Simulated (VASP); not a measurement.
# TaRu in VASP: notebook

The runs below take TaRu through single point, with r2SCAN.

All numbers are computed with VASP 6.6.1; they aren't measurements. Logs are shortened: lines on timing, memory, paths and dates and some standing lists are left out, and cuts for length are marked.

## (1) The cell of the first run

It takes space group Pm-3m (No. 221, cubic). The conventional cell has a = 3.187 Å, b = 3.187 Å, c = 3.187 Å, α = 90.00°, β = 90.00°, γ = 90.00°. Within 3.6 Å of Ta (site symmetry m-3m) lie 8 Ru at 2.76 Å and 6 Ta at 3.19 Å. Within 3.6 Å of Ru (site symmetry m-3m) lie 8 Ta at 2.76 Å and 6 Ru at 3.19 Å.

## (2) Single point, r2SCAN

POSCAR reads:

```
TaRu
1.0
    3.1870000000      0.0000000000      0.0000000000
    0.0000000000      3.1870000000      0.0000000000
    0.0000000000      0.0000000000      3.1870000000
Ta Ru
1 1
Direct
    0.5000000000      0.5000000000      0.5000000000
    0.0000000000      0.0000000000      0.0000000000
```

INCAR.step1 reads:

```
ALGO = Normal
EDIFF = 1E-4
ENCUT = 520
GGA = PE
ISMEAR = 1
LASPH = T
LCHARG = F
LREAL = F
LWAVE = T
NBANDS = 20
NELM = 100
PREC = Accurate
SIGMA = 0.15
```

INCAR.step2 reads:

```
ALGO = Normal
EDIFF = 1E-7
ENCUT = 520
ISIF = 2
ISMEAR = 1
ISTART = 1
LASPH = T
LCHARG = T
LELF = T
LMIXTAU = T
LREAL = F
LVHAR = T
LWAVE = F
METAGGA = R2SCAN
NBANDS = 20
NELM = 100
PREC = Accurate
SIGMA = 0.15
```

KPOINTS reads:

```
k-points
0
Gamma
  10 10 10
```

Potentials or basis: VASP PAW PBE potentials, release 64 (Ta_pv, Ru_pv).

The run is started by

```bash
$ cat potpaw_PBE.64/Ta_pv/POTCAR potpaw_PBE.64/Ru_pv/POTCAR > POTCAR
$ cp INCAR.step1 INCAR
$ mpirun -np 1 vasp_std > vasp.out
$ cp INCAR.step2 INCAR
$ mpirun -np 1 vasp_std > vasp.out
```

OUTCAR:

```text
EDIFF = 1E-7
   ENCUT = 520
   ISIF = 2
   ISMEAR = 1
   ISTART = 1
   LASPH = T
   LREAL = F
   METAGGA = R2SCAN
   NELM = 100
   PREC = Accurate

 ion  position               nearest neighbor table
   1  0.500  0.500  0.500-   2 2.76   2 2.76   2 2.76   2 2.76   2 2.76   2 2.76   2 2.76   2 2.76

   2  0.000  0.000  0.000-   1 2.76   1 2.76   1 2.76   1 2.76   1 2.76   1 2.76   1 2.76   1 2.76

  LATTYP: Found a simple cubic cell.
 ALAT       =     3.1870000000

  Lattice vectors:

 A1 = (   3.1870000000,   0.0000000000,   0.0000000000)
 A2 = (   0.0000000000,   3.1870000000,   0.0000000000)
 A3 = (   0.0000000000,   0.0000000000,   3.1870000000)

Analysis of symmetry for initial positions (statically):
=====================================================================
 Subroutine PRICEL returns:
 Original cell was already a primitive cell.

 Routine SETGRP: Setting up the symmetry group for a
 simple cubic supercell.

 Subroutine GETGRP returns: Found 48 space group operations
 (whereof 48 operations were pure point group operations)
 out of a pool of 48 trial point group operations.

The static configuration has the point symmetry O_h .

Analysis of symmetry for dynamics (positions and initial velocities):
=====================================================================
 Subroutine PRICEL returns:
 Original cell was already a primitive cell.

 Routine SETGRP: Setting up the symmetry group for a
 simple cubic supercell.

 Subroutine GETGRP returns: Found 48 space group operations
 (whereof 48 operations were pure point group operations)
 out of a pool of 48 trial point group operations.

The dynamic configuration has the point symmetry O_h .

 Subroutine INISYM returns: Found 48 space group operations
 (whereof 48 operations are pure point group operations),
 and found     1 'primitive' translations

----------------------------------------------------------------------------------------

                                     Primitive cell

  volume of cell :      32.3703

  direct lattice vectors                    reciprocal lattice vectors
     3.187000000  0.000000000  0.000000000     0.313774710  0.000000000  0.000000000
     0.000000000  3.187000000  0.000000000     0.000000000  0.313774710  0.000000000
     0.000000000  0.000000000  3.187000000     0.000000000  0.000000000  0.313774710

  length of vectors
     3.187000000  3.187000000  3.187000000     0.313774710  0.313774710  0.313774710

  position of ions in fractional coordinates (direct lattice)
     0.500000000  0.500000000  0.500000000
     0.000000000  0.000000000  0.000000000

  ion indices of the primitive-cell ions
   primitive index   ion index
                 1           1
                 2           2

----------------------------------------------------------------------------------------

 KPOINTS: k-points

Automatic generation of k-mesh.
 Grid dimensions read from file:
 generate k-points for:   10   10   10

 Generating k-lattice:

  Cartesian coordinates                     Fractional coordinates (reciprocal lattice)
     0.031377471  0.000000000  0.000000000     0.100000000  0.000000000  0.000000000
     0.000000000  0.031377471  0.000000000     0.000000000  0.100000000  0.000000000
     0.000000000  0.000000000  0.031377471     0.000000000  0.000000000  0.100000000

  Length of vectors
     0.031377471  0.031377471  0.031377471

  Shift w.r.t. Gamma in fractional coordinates (k-lattice)
     0.000000000  0.000000000  0.000000000

 Subroutine IBZKPT returns following result:
 ===========================================

 Found     56 irreducible k-points:

 Following reciprocal coordinates:
            Coordinates               Weight
  0.000000  0.000000  0.000000      1.000000
  0.100000  0.000000  0.000000      6.000000
  0.200000  0.000000  0.000000      6.000000
  0.300000  0.000000  0.000000      6.000000
  0.400000  0.000000  0.000000      6.000000
  0.500000  0.000000  0.000000      3.000000
[... 16 lines left out ...]
  0.200000  0.100000  0.100000     24.000000
  0.300000  0.100000  0.100000     24.000000
 [... further k-points ...]
   k-points           NKPTS =     56   k-points in BZ     NKDIM =     56   number of bands    NBANDS=     20
   number of dos      NEDOS =    301   number of ions     NIONS =      2
   total plane-waves  NPLWV =  13824
   dimension x,y,z NGX =    24 NGY =   24 NGZ =   24
   dimension x,y,z NGXF=    48 NGYF=   48 NGZF=   48
   ions per type =               1   1
   NGX,Y,Z   is equivalent  to a cutoff of  12.52, 12.52, 12.52 a.u.
   NGXF,Y,Z  is equivalent  to a cutoff of  25.04, 25.04, 25.04 a.u.
 SYSTEM =  unknown system
   PREC   = accura    normal or accurate (medium, high low for compatibility)
   ISTART =      1    job   : 0-new  1-cont  2-samecut
   ICHARG =      0    charge: 1-file 2-atom 10-const
   ISPIN  =      1    spin polarized calculation?
   LNONCOLLINEAR =      F non collinear calculations
   LSORBIT =      F    spin-orbit coupling
   LASPH  =      T    aspherical Exc in radial PAW
   ENCUT  =  520.0 eV  38.22 Ry    6.18 a.u.   5.93  5.93  5.93*2*pi/ulx,y,z
   NELM   =    100;   NELMIN=  2; NELMDL=  0     # of ELM steps
   EDIFF  = 0.1E-06   stopping-criterion for ELM
   LREAL  =      F    real-space projection
   EDIFFG = 0.1E-05   stopping-criterion for IOM
   NSW    =      0    number of steps for IOM
   IBRION =     -1    ionic relax: 0-MD 1-quasi-New 2-CG
   NFREE  =      0    steps in history (QN), initial steepest desc. (CG)
   ISIF   =      2    stress and relaxation
   ISYM   =      2    0-nonsym 1-usesym 2-fastsym
   POTIM  = 0.5000    time-step for ionic-motion
   TEBEG  =    0.0;   TEEND  =   0.0 temperature during run
   PSTRESS=    0.0 pullay stress
   NELECT =      25.0000    total number of electrons
   NUPDOWN=      -1.0000    fix difference up-down
   EMIN   =  10.00;   EMAX   =-10.00  energy-range for DOS
   EFERMI =   0.00;   METHOD = LEGACY
   ISMEAR =     1;   SIGMA  =   0.15  broadening in eV -4-tet -1-fermi 0-gaus
   EFERMI_NEDOS =   21; number of points for ismear=-14 and -15
   IALGO  =     38    algorithm
   IMIX   =      4    mixing-type and parameters
     AMIX     =   0.40;   BMIX     =  1.00
     AMIX_MAG =   1.60;   BMIX_MAG =  1.00
  volume/ion in A,a.u.               =      16.19       109.22
  Fermi-wavevector in a.u.,A,eV,Ry     =   1.502010  2.838387 30.695199  2.256033
  Thomas-Fermi vector in A             =   2.613306
   LORBIT       =      0    0 simple, 1 ext, 2 COOP (PROOUT), +10 PAW based schemes
   METAGGA = R2SCAN    functional components
   LHFCALC =     F    Hartree Fock is set to
   AEXX    =    0.0000 exact exchange contribution
   IVDW    =     0    specifies the selected vdW correction
   LEPSILON=     F    determine dielectric tensor
   LRPA    =     F    only Hartree local field effects (RPA)
 non-spin polarized calculation
 Methfessel and Paxton  Order N= 1 SIGMA  =   0.15
  energy-cutoff  :      520.00
  volume of cell :       32.37
 maximum number of plane-waves:       912
 NGX is ok and might be reduce to    24
   NGX = 11   NGY = 11   NGZ = 11

 number of electron      24.9999993 magnetization

 Free energy of the ion-electron system (eV)
  ---------------------------------------------------
  ext. energy  EPLUGINS =         0.00000000
  ---------------------------------------------------
  free energy    TOTEN  =       -74.61451656 eV

  energy without entropy =      -74.61313614  energy(sigma->0) =      -74.61405642

 E-fermi :   9.2879     XC(G=0): -14.3378

 val. band max:        9.2847368215   @ k =   0.5000   0.4000   0.1000
 cond. band min:       9.3049377902   @ k =   0.4000   0.2000   0.0000
 fundamental gap:      0.0202009687
 Fermi energy:         9.2879296688

 k-point     1 :       0.0000    0.0000    0.0000
  band No.  band energies     occupation
      1     -35.3649      2.00000
      2     -35.3649      2.00000
      3     -35.3649      2.00000
      4     -27.1323      2.00000
      5     -27.1323      2.00000
      6     -27.1323      2.00000
[... 12 lines left out ...]
     19      17.5065      0.00000
     20      17.5065      0.00000

 k-point     2 :       0.1000    0.0000    0.0000
  band No.  band energies     occupation
      1     -35.3746      2.00000
      2     -35.3630      2.00000
      3     -35.3630      2.00000
      4     -27.1652      2.00000
      5     -27.1323      2.00000
      6     -27.1323      2.00000
[... 12 lines left out ...]
     19      17.6695      0.00000
     20      18.4595      0.00000

 k-point     3 :       0.2000    0.0000    0.0000
  band No.  band energies     occupation
      1     -35.4001      2.00000
      2     -35.3581      2.00000
      3     -35.3581      2.00000
      4     -27.2506      2.00000
      5     -27.1324      2.00000
      6     -27.1324      2.00000
[... 12 lines left out ...]
     19      17.6696      0.00000
     20      19.2223      0.00000

 k-point     4 :       0.3000    0.0000    0.0000
  band No.  band energies     occupation
      1     -35.4314      2.00000
      2     -35.3521      2.00000
      3     -35.3521      2.00000
      4     -27.3545      2.00000
      5     -27.1325      2.00000
      6     -27.1325      2.00000
[... 12 lines left out ...]
     19      17.6695      0.00000
     20      19.2226      0.00000

 k-point     5 :       0.4000    0.0000    0.0000
  band No.  band energies     occupation
      1     -35.4566      2.00000
      2     -35.3472      2.00000
      3     -35.3472      2.00000
      4     -27.4372      2.00000
      5     -27.1327      2.00000
      6     -27.1327      2.00000
[... 12 lines left out ...]
     19      17.6695      0.00000
     20      19.2225      0.00000
[... 353 lines left out ...]
      6     -27.1010      2.00000
[... 12 lines left out ...]
     19      17.6692      0.00000
     20      18.4080      0.00000

 k-point    22 :       0.1000    0.1000    0.1000
  band No.  band energies     occupation
      1     -35.3736      2.00000
      2     -35.3736      2.00000
      3     -35.3672      2.00000
      4     -27.1759      2.00000
      5     -27.1572      2.00000
      6     -27.1572      2.00000
[... 12 lines left out ...]
     19      18.2744      0.00000
     20      18.2744      0.00000

 k-point    23 :       0.2000    0.1000    0.1000
  band No.  band energies     occupation
      1     -35.3991      2.00000
      2     -35.3685      2.00000
      3     -35.3657      2.00000
      4     -27.2473      2.00000
      5     -27.1618      2.00000
      6     -27.1578      2.00000
[... 12 lines left out ...]
     19      17.6695      0.00000
     20      19.2109      0.00000

 k-point    24 :       0.3000    0.1000    0.1000
  band No.  band energies     occupation
      1     -35.4317      2.00000
      2     -35.3624      2.00000
      3     -35.3621      2.00000
      4     -27.3450      2.00000
      5     -27.1584      2.00000
      6     -27.1564      2.00000
[... 12 lines left out ...]
     19      17.6695      0.00000
     20      19.2200      0.00000

 [... further k-points ...]

------------------------ aborting loop because EDIFF is reached ----------------------------------------

  FORCE on cell =-STRESS in cart. coord.  units (eV):
  Direction    XX          YY          ZZ          XY          YZ          ZX
  --------------------------------------------------------------------------------------
  -------------------------------------------------------------------------------------
  Total       -1.3488672     -1.3488672     -1.3488672     -0.0000000     -0.0000000      0.0000000
  in kB      -66.7626551    -66.7626551    -66.7626551     -0.0000000     -0.0000000      0.0000000
  external PRESSURE =     -66.7626551 kB  Pullay stress =       0.0000000 kB

 VOLUME and BASIS-vectors are now :
 -----------------------------------------------------------------------------
  energy-cutoff  :      520.00
  volume of cell :       32.37
      direct lattice vectors                 reciprocal lattice vectors
     3.187000000  0.000000000  0.000000000     0.313774710  0.000000000  0.000000000
     0.000000000  3.187000000  0.000000000     0.000000000  0.313774710  0.000000000
     0.000000000  0.000000000  3.187000000     0.000000000  0.000000000  0.313774710

 POSITION                                       TOTAL-FORCE (eV/Angst)
 -----------------------------------------------------------------------------------
      1.59350      1.59350      1.59350         0.000000      0.000000      0.000000
      0.00000      0.00000      0.00000         0.000000      0.000000      0.000000
 -----------------------------------------------------------------------------------
    total drift:                                0.000000      0.000000     -0.000000

  FREE ENERGIE OF THE ION-ELECTRON SYSTEM (eV)
  ---------------------------------------------------
  free  energy   TOTEN  =       -74.6145165608 eV

  energy  without entropy=      -74.6131361357  energy(sigma->0) =      -74.61405642
```

Run time: 82 s. Hardware: 1 thread of Intel Xeon Platinum 8259CL at 2.50GHz (Skylake/Cascade Lake), shared host; peak memory 0.17 GiB.

Results:

```yaml
Free_energy: -74.6145 eV
Pressure: -6.7 GPa
Band_gap_on_the_k_mesh: zero (an odd number of electrons rules out a gap without spin polarisation)
```

Levels at points of the mesh, in eV from the Fermi level:
```
           k point  band 8  band 9  band 10  band 11  band 12  band 13  band 14  band 15  band 16  band 17
(0.00, 0.00, 0.00)   -6.13   -6.13    -2.55    -2.55    -2.55     1.04     1.04     4.07     4.07     4.07
(0.50, 0.00, 0.00)   -5.07   -4.01    -2.61    -2.61    -2.45    -1.58    -0.05    -0.05     0.79     2.33
(0.50, 0.50, 0.00)   -6.20   -4.30    -4.30    -0.36     0.10     0.28     0.28     1.61     4.17     4.31
(0.50, 0.50, 0.50)   -4.09   -4.09    -3.13    -3.13    -3.13    -0.28    -0.28     4.35     4.35     7.40
```

Caveat: the cell stands under tension; the PAW data sets were made with another functional, which shifts forces and pressure a little; spin-orbit coupling is left out, which moves the levels of the heavy elements.

(Part 1 of 2 ends here.)

The gap in the log of VASP goes by the Fermi energy; the results here count the filled bands.